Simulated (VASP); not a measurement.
# BaIF in VASP: work function with PBE

Aim: the work function of BaIF with PBE.

Program: VASP 6.6.1. These are calculated values, not measurements. Logs are shortened: lines on timing, memory, paths and dates and some standing lists are left out, and cuts for length are marked.

## (1) The cell of the first run

The cell holds a slab with vacuum, 12 atoms: a = 4.654 Å, b = 4.654 Å, c = 28.500 Å, α = 90.00°, β = 90.00°, γ = 90.00°.

## (2) Work function, PBE (the (0 0 1) slab of BaIF, cut from the database cell, not relaxed)

INCAR

```
PREC = Accurate ; ENCUT = 520
EDIFF = 1E-6 ; ISMEAR = 0
SIGMA = 0.05 ; LREAL = False
LASPH = True ; NELM = 100
ALGO = Fast ; ISIF = 2
LWAVE = False ; LCHARG = True
LDIPOL = True ; IDIPOL = 3
DIPOL = 0.5 0.5 0.500 ; GGA = PE
LELF = True ; LVHAR = True
LVACPOTAV = True
```

KPOINTS

```
Automatic mesh
0
Gamma
  6 6 1
```

POSCAR

```
BaIF
1.0
    4.6540000000      0.0000000000      0.0000000000
    0.0000000000      4.6540000000      0.0000000000
    0.0000000000      0.0000000000     28.5003672000
I Ba F
4 4 4
Direct
    0.5000000000      0.0000000000      0.2631545042
    0.0000000000      0.5000000000      0.4574806741
    0.5000000000      0.0000000000      0.5425193259
    0.0000000000      0.5000000000      0.7368454958
    0.0000000000      0.5000000000      0.3127138236
    0.5000000000      0.0000000000      0.4079213548
    0.0000000000      0.5000000000      0.5920786452
    0.5000000000      0.0000000000      0.6872861764
    0.0000000000      0.0000000000      0.3603175892
    0.5000000000      0.5000000000      0.3603175892
    0.0000000000      0.0000000000      0.6396824108
    0.5000000000      0.5000000000      0.6396824108
```

Potentials or basis: VASP PAW PBE potentials, release 64 (I, Ba_sv, F).

The run is started by

```bash
$ cat potpaw_PBE.64/I/POTCAR potpaw_PBE.64/Ba_sv/POTCAR potpaw_PBE.64/F/POTCAR > POTCAR
$ mpirun -np 1 vasp_std > vasp.out
```

OUTCAR:

```text
PREC = Accurate
   ENCUT = 520
   EDIFF = 1E-6
   ISMEAR = 0
   LREAL = False
   LASPH = True
   NELM = 100
   ISIF = 2
   GGA = PE

 ion  position               nearest neighbor table
   1  0.500  0.000  0.263-   5 3.58   5 3.58   5 3.58   5 3.58   6 4.13
   2  0.000  0.500  0.457-   6 3.58   6 3.58   6 3.58   6 3.58   7 3.84   5 4.13
   3  0.500  0.000  0.543-   7 3.58   7 3.58   7 3.58   7 3.58   6 3.84   8 4.13
   4  0.000  0.500  0.737-   8 3.58   8 3.58   8 3.58   8 3.58   7 4.13
   5  0.000  0.500  0.313-   9 2.69  10 2.69   9 2.69  10 2.69   1 3.58   1 3.58   1 3.58   1 3.58
                             2 4.13   6 4.27   6 4.27   6 4.27   6 4.27
   6  0.500  0.000  0.408-   9 2.69  10 2.69  10 2.69   9 2.69   2 3.58   2 3.58   2 3.58   2 3.58
                             3 3.84   1 4.13   5 4.27   5 4.27   5 4.27   5 4.27
   7  0.000  0.500  0.592-  11 2.69  12 2.69  11 2.69  12 2.69   3 3.58   3 3.58   3 3.58   3 3.58
                             2 3.84   4 4.13   8 4.27   8 4.27   8 4.27   8 4.27
   8  0.500  0.000  0.687-  11 2.69  12 2.69  12 2.69  11 2.69   4 3.58   4 3.58   4 3.58   4 3.58
                             3 4.13   7 4.27   7 4.27   7 4.27   7 4.27
   9  0.000  0.000  0.360-   5 2.69   6 2.69   5 2.69   6 2.69
  10  0.500  0.500  0.360-   5 2.69   6 2.69   6 2.69   5 2.69
  11  0.000  0.000  0.640-   7 2.69   8 2.69   7 2.69   8 2.69
  12  0.500  0.500  0.640-   7 2.69   8 2.69   8 2.69   7 2.69

  LATTYP: Found a simple tetragonal cell.
 ALAT       =     4.6540000000
 C/A-ratio  =     6.1238434035

  Lattice vectors:

 A1 = (   4.6540000000,   0.0000000000,   0.0000000000)
 A2 = (   0.0000000000,   4.6540000000,   0.0000000000)
 A3 = (   0.0000000000,   0.0000000000,  28.5003672000)

Analysis of symmetry for initial positions (statically):
=====================================================================
 Subroutine PRICEL returns:
 Original cell was already a primitive cell.

 Routine SETGRP: Setting up the symmetry group for a
 simple tetragonal supercell.

 Subroutine GETGRP returns: Found 16 space group operations
 (whereof  8 operations were pure point group operations)
 out of a pool of 16 trial point group operations.

The static configuration has the point symmetry D_2d.
 The point group associated with its full space group is D_4h.

Analysis of symmetry for dynamics (positions and initial velocities):
=====================================================================
 Subroutine PRICEL returns:
 Original cell was already a primitive cell.

 Routine SETGRP: Setting up the symmetry group for a
 simple tetragonal supercell.

 Subroutine GETGRP returns: Found 16 space group operations
 (whereof  8 operations were pure point group operations)
 out of a pool of 16 trial point group operations.

The dynamic configuration has the point symmetry D_2d.
 The point group associated with its full space group is D_4h.

 Subroutine INISYM returns: Found 16 space group operations
 (whereof  8 operations are pure point group operations),
 and found     1 'primitive' translations

----------------------------------------------------------------------------------------

                                     Primitive cell

  volume of cell :     617.3099

  direct lattice vectors                    reciprocal lattice vectors
     4.654000000  0.000000000  0.000000000     0.214868930  0.000000000  0.000000000
     0.000000000  4.654000000  0.000000000     0.000000000  0.214868930  0.000000000
     0.000000000  0.000000000 28.500367200     0.000000000  0.000000000  0.035087267

  length of vectors
     4.654000000  4.654000000 28.500367200     0.214868930  0.214868930  0.035087267

  position of ions in fractional coordinates (direct lattice)
     0.500000000  0.000000000  0.263154504
     0.000000000  0.500000000  0.457480674
     0.500000000  0.000000000  0.542519326
     0.000000000  0.500000000  0.736845496
     0.000000000  0.500000000  0.312713824
     0.500000000  0.000000000  0.407921355
     0.000000000  0.500000000  0.592078645
     0.500000000  0.000000000  0.687286176
     0.000000000  0.000000000  0.360317589
     0.500000000  0.500000000  0.360317589
     0.000000000  0.000000000  0.639682411
     0.500000000  0.500000000  0.639682411

  ion indices of the primitive-cell ions
   primitive index   ion index
                 1           1
                 2           2
                 3           3
[... 30 lines left out ...]

 Subroutine IBZKPT returns following result:
 ===========================================

 Found     10 irreducible k-points:

 Following reciprocal coordinates:
            Coordinates               Weight
  0.000000  0.000000  0.000000      1.000000
  0.166667  0.000000  0.000000      4.000000
  0.333333  0.000000  0.000000      4.000000
  0.500000  0.000000  0.000000      2.000000
  0.166667  0.166667  0.000000      4.000000
  0.333333  0.166667  0.000000      8.000000
  0.500000  0.166667  0.000000      4.000000
  0.333333  0.333333  0.000000      4.000000
  0.500000  0.333333  0.000000      4.000000
  0.500000  0.500000  0.000000      1.000000
   k-points           NKPTS =     10   k-points in BZ     NKDIM =     10   number of bands    NBANDS=     57
   number of dos      NEDOS =    301   number of ions     NIONS =     12
   total plane-waves  NPLWV = 279936
   dimension x,y,z NGX =    36 NGY =   36 NGZ =  216
   dimension x,y,z NGXF=    72 NGYF=   72 NGZF=  432
   ions per type =               4   4   4
   NGX,Y,Z   is equivalent  to a cutoff of  12.86, 12.86, 12.60 a.u.
   NGXF,Y,Z  is equivalent  to a cutoff of  25.72, 25.72, 25.20 a.u.
 SYSTEM =  unknown system
   PREC   = accura    normal or accurate (medium, high low for compatibility)
   ISTART =      0    job   : 0-new  1-cont  2-samecut
   ICHARG =      2    charge: 1-file 2-atom 10-const
   ISPIN  =      1    spin polarized calculation?
   LNONCOLLINEAR =      F non collinear calculations
   LSORBIT =      F    spin-orbit coupling
   LASPH  =      T    aspherical Exc in radial PAW
   ENCUT  =  520.0 eV  38.22 Ry    6.18 a.u.   8.65  8.65 52.99*2*pi/ulx,y,z
   NELM   =    100;   NELMIN=  2; NELMDL= -5     # of ELM steps
   EDIFF  = 0.1E-05   stopping-criterion for ELM
   LREAL  =      F    real-space projection
   EDIFFG = 0.1E-04   stopping-criterion for IOM
   NSW    =      0    number of steps for IOM
   IBRION =     -1    ionic relax: 0-MD 1-quasi-New 2-CG
   NFREE  =      0    steps in history (QN), initial steepest desc. (CG)
   ISIF   =      2    stress and relaxation
   ISYM   =      2    0-nonsym 1-usesym 2-fastsym
   POTIM  = 0.5000    time-step for ionic-motion
   TEBEG  =    0.0;   TEEND  =   0.0 temperature during run
   PSTRESS=    0.0 pullay stress
   NELECT =      96.0000    total number of electrons
   NUPDOWN=      -1.0000    fix difference up-down
   EMIN   =  10.00;   EMAX   =-10.00  energy-range for DOS
   EFERMI =   0.00;   METHOD = LEGACY
   ISMEAR =     0;   SIGMA  =   0.05  broadening in eV -4-tet -1-fermi 0-gaus
   EFERMI_NEDOS =   21; number of points for ismear=-14 and -15
   IALGO  =     68    algorithm
   IMIX   =      4    mixing-type and parameters
     AMIX     =   0.40;   BMIX     =  1.00
     AMIX_MAG =   1.60;   BMIX_MAG =  1.00
  volume/ion in A,a.u.               =      51.44       347.15
  Fermi-wavevector in a.u.,A,eV,Ry     =   0.880368  1.663654 10.545162  0.775048
  Thomas-Fermi vector in A             =   2.000718
   LORBIT       =      0    0 simple, 1 ext, 2 COOP (PROOUT), +10 PAW based schemes
   GGA     = PE    functional components
   LHFCALC =     F    Hartree Fock is set to
   AEXX    =    0.0000 exact exchange contribution
   IVDW    =     0    specifies the selected vdW correction
   LEPSILON=     F    determine dielectric tensor
   LRPA    =     F    only Hartree local field effects (RPA)
 non-spin polarized calculation
 RMM-DIIS sequential band-by-band and
 Gauss-broadening in eV      SIGMA  =   0.05
  energy-cutoff  :      520.00
  volume of cell :      617.31
 maximum number of plane-waves:     16745
 NGX is ok and might be reduce to    36
   NGX = 17   NGY = 17   NGZ =105

 dipolmoment           0.000000      0.000000      0.000000 electrons x Angstroem

 number of electron      96.0000028 magnetization

 dipolmoment           0.000000      0.000000     -0.000000 electrons x Angstroem

 Free energy of the ion-electron system (eV)
  ---------------------------------------------------
  ext. energy  EPLUGINS =         0.00000000
  ---------------------------------------------------
  free energy    TOTEN  =       -55.22522456 eV

  energy without entropy =      -55.22522456  energy(sigma->0) =      -55.22522456

 E-fermi :  -1.5436     XC(G=0):  -5.3234

 val. band max:       -1.8000234631   @ k =   0.0000   0.0000   0.0000
 cond. band min:       2.2986964908   @ k =   0.0000   0.0000   0.0000
 fundamental gap:      4.0987199539
 Fermi energy:        -1.5436361723

 k-point     1 :       0.0000    0.0000    0.0000
  band No.  band energies     occupation
      1     -27.8852      2.00000
      2     -27.8851      2.00000
      3     -27.7058      2.00000
      4     -27.7053      2.00000
      5     -23.4941      2.00000
      6     -23.4940      2.00000
[... 589 lines left out ...]
     56       4.2103      0.00000
     57       4.5889      0.00000

------------------------ aborting loop because EDIFF is reached ----------------------------------------

  FORCE on cell =-STRESS in cart. coord.  units (eV):
  Direction    XX          YY          ZZ          XY          YZ          ZX
  --------------------------------------------------------------------------------------
  -------------------------------------------------------------------------------------
  Total        2.5659986      2.5659986      3.5881344      0.0000000      0.0000000      0.0000000
  in kB        6.6598398      6.6598398      9.3127099      0.0000000      0.0000000      0.0000000
  external PRESSURE =       7.5441298 kB  Pullay stress =       0.0000000 kB

 VOLUME and BASIS-vectors are now :
 -----------------------------------------------------------------------------
  energy-cutoff  :      520.00
  volume of cell :      617.31
      direct lattice vectors                 reciprocal lattice vectors
     4.654000000  0.000000000  0.000000000     0.214868930  0.000000000  0.000000000
     0.000000000  4.654000000  0.000000000     0.000000000  0.214868930  0.000000000
     0.000000000  0.000000000 28.500367200     0.000000000  0.000000000  0.035087267

 POSITION                                       TOTAL-FORCE (eV/Angst)
 -----------------------------------------------------------------------------------
      2.32700      0.00000      7.50000        -0.000000      0.000000     -0.343284
      0.00000      2.32700     13.03837         0.000000     -0.000000      0.086185
      2.32700      0.00000     15.46200        -0.000000     -0.000000     -0.086185
      0.00000      2.32700     21.00037        -0.000000     -0.000000      0.343284
      0.00000      2.32700      8.91246        -0.000000     -0.000000      0.009258
      2.32700      0.00000     11.62591        -0.000000     -0.000000      0.087767
      0.00000      2.32700     16.87446         0.000000     -0.000000     -0.087767
      2.32700      0.00000     19.58791         0.000000     -0.000000     -0.009258
      0.00000      0.00000     10.26918         0.000000     -0.000000      0.005689
      2.32700      2.32700     10.26918        -0.000000      0.000000      0.005689
      0.00000      0.00000     18.23118        -0.000000     -0.000000     -0.005689
      2.32700      2.32700     18.23118        -0.000000     -0.000000     -0.005689
 -----------------------------------------------------------------------------------
    total drift:                                0.000000      0.000000     -0.000000

  FREE ENERGIE OF THE ION-ELECTRON SYSTEM (eV)
  ---------------------------------------------------
  free  energy   TOTEN  =       -55.2252245611 eV

  energy  without entropy=      -55.2252245611  energy(sigma->0) =      -55.22522456

 vacuum level on the upper side and lower side of the slab         4.638         4.638
```

Wall time 7.7 min (1 thread of Intel Xeon 6975P-C (Granite Rapids), shared host); peak memory 0.79 GiB.

What came out:

```yaml
Free_energy: -55.2252 eV
Largest_force: 0.343 eV/Å
Band_gap_on_the_k_mesh: 4.10 eV, direct
Ionisation_potential_of_the_upper_face: 6.44 eV
```

Forces in eV/Å, atoms in the order of the input:
```
I    0.000  0.000 -0.343
I    0.000  0.000  0.086
I    0.000  0.000 -0.086
I    0.000  0.000  0.343
Ba   0.000  0.000  0.009
Ba   0.000  0.000  0.088
Ba   0.000  0.000 -0.088
Ba   0.000  0.000 -0.009
F    0.000  0.000  0.006
F    0.000  0.000  0.006
F    0.000  0.000 -0.006
F    0.000  0.000 -0.006
```

Caveat: spin-orbit coupling is left out, which moves the levels of the heavy elements.
